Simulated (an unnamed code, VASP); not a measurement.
# Cross-check of TeF6 (Pnma) between VASP and the unnamed code

Aim: how closely do two programs agree when they are given the same cell, functional and k mesh? Of the first pair: The structure shown is the start of the unnamed-code relaxation below; VASP solves that cell, so the two are compared at the walk's first step.

Method: plane waves, with VASP 6.6.1 beside it; PBE, in the unnamed code.

## Step 1: The starting structure

The structure is orthorhombic, space group Pnma (No. 62). The conventional cell has a = 9.467 Å, b = 8.576 Å, c = 4.978 Å, α = 90.00°, β = 90.00°, γ = 90.00°. Nearest to Te lie 6 F at 1.83 to 1.84 Å. Nearest to F lie 1 Te at 1.83 Å. F has 1 Te at 1.84 Å nearest. Nearest to F lie 1 Te at 1.84 Å. Nearest to F lie 1 Te at 1.84 Å. Farther neighbours and most contacts between anions are not listed.

## Step 2: unnamed code: relaxation, PBE

The unnamed code runs on its default PAW (the set named soft_2) files.

The two programs are compared at the cell with which this relaxation starts, whose forces are those of its first step.

Input file input.yaml:

```yaml
crystal:
  lattice:
    - [9.4666278, 0.0, 0.0]
    - [0.0, 8.5763373, 0.0]
    - [0.0, 0.0, 4.9782126]
  atoms:
    - { symbol: Te, position: [0.62739936, 0.75, 0.59299427] }
    - { symbol: Te, position: [0.87260064, 0.25, 0.09299427] }
    - { symbol: Te, position: [0.37260064, 0.25, 0.40700573] }
    - { symbol: Te, position: [0.12739936, 0.75, 0.90700573] }
    - { symbol: F, position: [0.26262399, 0.40103475, 0.56322708] }
    - { symbol: F, position: [0.23737601, 0.59896525, 0.06322708] }
    - { symbol: F, position: [0.73737601, 0.90103475, 0.43677292] }
    - { symbol: F, position: [0.76262399, 0.09896525, 0.93677292] }
    - { symbol: F, position: [0.010644, 0.75, 0.20150572] }
    - { symbol: F, position: [0.489356, 0.25, 0.70150572] }
    - { symbol: F, position: [0.989356, 0.25, 0.79849428] }
    - { symbol: F, position: [0.510644, 0.75, 0.29849428] }
    - { symbol: F, position: [0.24336942, 0.75, 0.61094083] }
    - { symbol: F, position: [0.25663058, 0.25, 0.11094083] }
    - { symbol: F, position: [0.75663058, 0.25, 0.38905917] }
    - { symbol: F, position: [0.74336942, 0.75, 0.88905917] }
    - { symbol: F, position: [0.01809136, 0.90152247, 0.74991655] }
    - { symbol: F, position: [0.48190864, 0.09847753, 0.24991655] }
    - { symbol: F, position: [0.98190864, 0.40152247, 0.25008345] }
    - { symbol: F, position: [0.51809136, 0.59847753, 0.75008345] }
    - { symbol: F, position: [0.98190864, 0.09847753, 0.25008345] }
    - { symbol: F, position: [0.51809136, 0.90152247, 0.75008345] }
    - { symbol: F, position: [0.01809136, 0.59847753, 0.74991655] }
    - { symbol: F, position: [0.48190864, 0.40152247, 0.24991655] }
    - { symbol: F, position: [0.23737601, 0.90103475, 0.06322708] }
    - { symbol: F, position: [0.26262399, 0.09896525, 0.56322708] }
    - { symbol: F, position: [0.76262399, 0.40103475, 0.93677292] }
    - { symbol: F, position: [0.73737601, 0.59896525, 0.43677292] }
basis:
  ecutwfc: 420
  xc_grid: 2
hamiltonian:
  xc: pbe
kpoints:
  mp_grid: { grid: [3, 3, 6] }
scf:
  occupations: { method: fermi_dirac, width: 0.01 }
  max_iter: 150
output:
  forces: true
  stress: true
relax:
  f_tol: 0.01
  max_steps: 60
  cell: {}
checkpoint:
  write: "../pbe.run"
  compress: false
  write_wavefunctions: false
  write_every: 100000
```

The run is started by

```bash
$ dft run input.yaml --threads 4 --pin off --max-ram 5652MiB --backend cpu --events-out ev --progress --plain --runs-dir out
```

Numbers of over 12 decimals in the logs are rounded to 6 here.

The log of the run:

```text
Engine: dft, aarch64-unknown-linux-gnu
Pseudopotentials: kind: paw
Pseudopotential: Te, paw, valence charge 16, recommended cutoff 420 eV (normal), Te.paw
Pseudopotential: F, paw, valence charge 7, recommended cutoff 420 eV (normal), F.paw
Functional definition: PBE
  parameter kappa = 0.804
  parameter beta = 0.066725
  exchange = pbe_x(kappa = kappa, mu = beta*pi^2/3)
  correlation = pbe_c(beta = beta)
Crystal: 28 atoms, lattice volume = 404.176 Å³
Basis set: ecut = 420 eV, 7887 PW (Γ), exchange–correlation on 128×120×72 points (8 copies of the dense FFT grid, shifted against one another)
Bands: 144, of which v1, the nominal top of the filled ones, is band 116 counted from 1 (115 counted from 0)
Symmetry: 8 space group operations
Space group: Pnma (ITA 62), of the structure as read, at distance tolerance 7.4e-5 Å
k-points: 16 of 54
Non-local potential: Te, projectors of the file, l = 0: 2, l = 1: 2, l = 2: 2, l = 3: 2
Non-local potential: F, projectors of the file, l = 0: 2, l = 1: 2, l = 2: 1
PAW form: soft (Blöchl's): semilocal exchange-correlation on the pseudo side does not see the compensation charge
PAW one-centre angular grid: Te, 590 points (default); XC on 64 Gauss nodes
PAW one-centre angular grid: F, 110 points (default); XC on 64 Gauss nodes
Initial density: superposition of atomic densities (neutral atoms: chi_scale 0, normalization atom), corrected by the library's trained network
Initial wavefunctions: pseudopotential atomic-orbital guess
Functional: x = pbe(κ = 0.804, μ = 0.219515), c = pbe(β = 0.066725)
SCF iter   1: F=—  HF=-47309.153416 eV  |F-HF|=—  |Δ(HF+E_count)|=         —  Δρ=2.19e-3  dr2=5.62e-3  ethr=1.77e-3  ⟨swp⟩=6.0  Hψ=9639  notcnv=0  defer=70
preconditioner: auto → Resta (q_TF=auto, 2.487 Å⁻¹)  ε∞=3.0  [insulator: Δε(μ)=4.831 eV  Ē_g=18.208 eV  σ=0.010 eV  W_gap=1.00  n_scr=102 (ndim 8)  ℏωp=25.6 eV  f_vac=0.250  D(μ)=0.00/eV (n_scr^D=0)  ε∞_Penn≈3.0]
SCF iter   2: F=—  HF=-47309.168437 eV  |F-HF|=—  |Δ(HF+E_count)|=   1.50e-2  Δρ=1.05e-3  dr2=2.56e-3  ethr=2.42e-6  ⟨swp⟩=3.0  Hψ=6104  notcnv=0  defer=384
SCF iter   3: F=—  HF=-47309.169723 eV  |F-HF|=—  |Δ(HF+E_count)|=   1.29e-3  Δρ=4.04e-4  dr2=3.77e-4  ethr=1.10e-6  ⟨swp⟩=2.1  Hψ=3134  notcnv=0  defer=384
SCF iter   4: F=—  HF=-47309.170038 eV  |F-HF|=—  |Δ(HF+E_count)|=   3.15e-4  Δρ=1.21e-4  dr2=4.00e-5  ethr=1.62e-7  ⟨swp⟩=2.0  Hψ=3388  notcnv=0  defer=384
SCF iter   5: F=—  HF=-47309.170217 eV  |F-HF|=—  |Δ(HF+E_count)|=   1.79e-4  Δρ=3.77e-5  dr2=6.51e-6  ethr=1.72e-8  ⟨swp⟩=2.0  Hψ=3392  notcnv=0  defer=384
SCF iter   6: F=—  HF=-47309.170223 eV  |F-HF|=—  |Δ(HF+E_count)|=   5.61e-6  Δρ=3.77e-5  dr2=3.54e-6  ethr=2.81e-9  ⟨swp⟩=2.0  Hψ=3446  notcnv=0  defer=384
SCF iter   7: F=-47309.170222 eV  HF=-47309.170222 eV  |F-HF|=9.21e-8  |Δ(HF+E_count)|=   7.40e-7  Δρ=6.48e-6  dr2=8.98e-8  ethr=4.31e-11  ⟨swp⟩=4.0  Hψ=9045  notcnv=0
SCF 1 converged in 7 iterations: F = -47309.170222 eV  dr2 = 8.98e-8
  greatest PAW one-centre occupation: 0.999 electrons in one spin orbital (limit 2), on the Te atom at site 2 (counted from 0), in its partial waves of l = 2
relax step   1: F+E_penalty+E_count = -47309.17022211 eV  Δ(F+E_penalty+E_count) = +0.000e0 eV  max|allowed force component| = 5.547e-1 eV/Å  Δτ_max = 0.0000 Å  P = +6.246 GPa  Ω = 404.176 Å³  (7 SCF iters, dr2 threshold 1.00e-7 eV, accepted)
[...]
relax step  24: F+E_penalty+E_count = -47310.03168926 eV  Δ(F+E_penalty+E_count) = +2.386e-2 eV  max|allowed force component| = 1.856e-3 eV/Å  Δτ_max = 0.0139 Å  P = +0.011 GPa  Ω = 561.643 Å³  energy of the carried Pulay correction = -2.496e-2 eV  (9 SCF iters, dr2 threshold 7.09e-9 eV, accepted)
[...]
relax step  25: F+E_penalty+E_count = -47310.05723774 eV  Δ(F+E_penalty+E_count) = -2.555e-2 eV  max|allowed force component| = 1.827e-3 eV/Å  Δτ_max = 0.0000 Å  P = +0.033 GPa  Ω = 561.643 Å³  stress off target by 4.30e-2 GPa  SCF on the basis re-selected at this cell (its energy is not comparable with the rows above)  (6 SCF iters)
basis re-selected at this cell: Δ(F+E_penalty+E_count) = -2.555e-2 eV, ΔP = +0.022 GPa vs the last step (what re-selecting the basis moved, of the pressure what is left beyond the Pulay correction that the steps carried, after the strain that the cell walked since its last selection, with what the two solves' SCF thresholds leave and, on support functions, any second-order correction that the steps lacked; it is no m [...]
SCF converged after 6 iterations
Free energy (F): -47310.057238 eV
Harris-Foulkes:  -47310.057238 eV  (|F-HF|=1.52e-9)
Internal energy: -47310.057238 eV  (E = F + TS)
E sigma→0 (E₀):  -47310.057238 eV
Fermi energy:    -0.935111 eV
--- Per-component energies (eV) ---
  E_band       = -3452.717688
  E_kinetic    = 5667.257265
  E_local      = -29853.723171  (includes V_loc(G=0)·N_el)
  E_nonlocal   = 520.416124
  E_hartree    = 13099.220616
  E_xc         = -2392.650798
  E_vxc        = -2847.726487  (∫ρ·V_xc dr)
  E_paw        = -23482.533485  (= ΣΔE_a)
  E_vpaw       = -3137.431108  (= ΣTr[D̂ρ^β])
  E_aug_tail   = 0.048052  (compensation charges beyond the density's cutoff)
  E_ewald      = -10868.091841
  E_smearing   = -0.000000  (= −TS)
  E_closure    = 0.000000  (closes the sum)
  Σ components = -47310.057238   (vs F -47310.057238, Δ=0.00e0)
--- Forces (eV/Å), atoms counted from 1 ---
  atom   1  Te    -0.00005751     0.00000000    -0.00050335
  atom   2  Te     0.00005751     0.00000000    -0.00050335
  atom   3  Te     0.00005751    -0.00000000     0.00050335
  atom   4  Te    -0.00005751    -0.00000000     0.00050335
  atom   5  F     -0.00180727    -0.00006126     0.00070672
  atom   6  F      0.00180727     0.00006126     0.00070672
  atom   7  F      0.00180727    -0.00006126    -0.00070672
  atom   8  F     -0.00180727     0.00006126    -0.00070672
  atom   9  F     -0.00169333    -0.00000000     0.00062036
  atom  10  F      0.00169333    -0.00000000     0.00062036
  atom  11  F      0.00169333     0.00000000    -0.00062036
  atom  12  F     -0.00169333     0.00000000    -0.00062036
  atom  13  F      0.00176075     0.00000000    -0.00091636
  atom  14  F     -0.00176075     0.00000000    -0.00091636
  atom  15  F     -0.00176075    -0.00000000     0.00091636
  atom  16  F      0.00176075    -0.00000000     0.00091636
  atom  17  F     -0.00182667     0.00009954    -0.00062774
  atom  18  F      0.00182667    -0.00009954    -0.00062774
  atom  19  F      0.00182667     0.00009954     0.00062774
  atom  20  F     -0.00182667    -0.00009954     0.00062774
  atom  21  F      0.00182667    -0.00009954     0.00062774
  atom  22  F     -0.00182667     0.00009954     0.00062774
  atom  23  F     -0.00182667    -0.00009954    -0.00062774
  atom  24  F      0.00182667     0.00009954    -0.00062774
  atom  25  F      0.00180727    -0.00006126     0.00070672
  atom  26  F     -0.00180727     0.00006126     0.00070672
  atom  27  F     -0.00180727    -0.00006126    -0.00070672
  atom  28  F      0.00180727     0.00006126    -0.00070672
  max |Σ_I F_I| component: 4.34e-19 eV/Å
--- Stress (GPa, compression-positive) ---
        0.043001      -0.000000      -0.000000
       -0.000000       0.021893      -0.000000
       -0.000000      -0.000000       0.034433
  P = ⅓ Tr σ = 0.0331 GPa (0.331 kbar)
--- Relaxed structure (19 steps of the walk, 18 accepted, 6 SCFs on fresh bases) ---
  F+E_penalty+E_count = -47310.05723774 eV   max|allowed force component| = 1.827e-3 eV/Å   (the final SCF, on the basis selected at the relaxed cell)
  cell:  # Å, volume = 561.6433 Å³
    - [10.595359, 0, 0]
    - [0, 9.535129, 0]
    - [0, 0, 5.559277]
  atoms:
    - { symbol: Te, position: [0.634851, 0.750000, 0.587787] }
    - { symbol: Te, position: [0.865149, 0.25, 0.087787] }
    - { symbol: Te, position: [0.365149, 0.25, 0.412213] }
    - { symbol: Te, position: [0.134851, 0.750000, 0.912213] }
    - { symbol: F, position: [0.265830, 0.388173, 0.554827] }
    - { symbol: F, position: [0.234170, 0.611827, 0.054827] }
    - { symbol: F, position: [0.734170, 0.888173, 0.445173] }
    - { symbol: F, position: [0.765830, 0.111827, 0.945173] }
    - { symbol: F, position: [0.028848, 0.750000, 0.179727] }
    - { symbol: F, position: [0.471152, 0.25, 0.679727] }
    - { symbol: F, position: [0.971152, 0.25, 0.820273] }
    - { symbol: F, position: [0.528848, 0.750000, 0.320273] }
    - { symbol: F, position: [0.240838, 0.750000, 0.644490] }
    - { symbol: F, position: [0.259162, 0.25, 0.144490] }
    - { symbol: F, position: [0.759162, 0.25, 0.355510] }
    - { symbol: F, position: [0.740838, 0.750000, 0.855510] }
    - { symbol: F, position: [0.035647, 0.888158, 0.769103] }
    - { symbol: F, position: [0.464353, 0.111842, 0.269103] }
    - { symbol: F, position: [0.964353, 0.388158, 0.230897] }
    - { symbol: F, position: [0.535647, 0.611842, 0.730897] }
    - { symbol: F, position: [0.964353, 0.111842, 0.230897] }
    - { symbol: F, position: [0.535647, 0.888158, 0.730897] }
    - { symbol: F, position: [0.035647, 0.611842, 0.769103] }
    - { symbol: F, position: [0.464353, 0.388158, 0.269103] }
    - { symbol: F, position: [0.234170, 0.888173, 0.054827] }
    - { symbol: F, position: [0.265830, 0.111827, 0.554827] }
    - { symbol: F, position: [0.765830, 0.388173, 0.945173] }
    - { symbol: F, position: [0.734170, 0.611827, 0.445173] }
```

Elapsed: 11 min, on 4 threads of Arm Neoverse V1, shared host; peak memory 2.3 GiB.

The column dr2 measures how far the density is from self-consistency, as an energy; F and HF (Harris–Foulkes) agree once it is small.

(Continued in part 2 of 3.)

[Lines on the potential files, build, host, timing and source positions are cut from VASP's logs without a mark.]

[Logs are printed without paths, hosts, clocks, repeated set-up lines and the standing remarks that a program may print on its own settings, such as how far it seeks lower states.]

[Hosts, paths, dates, database ids (printed as entryN), source tags and the programs' standing remarks are cut or masked in the printed files.]

[VASP runs that did not converge can be left out without a line of their own.]
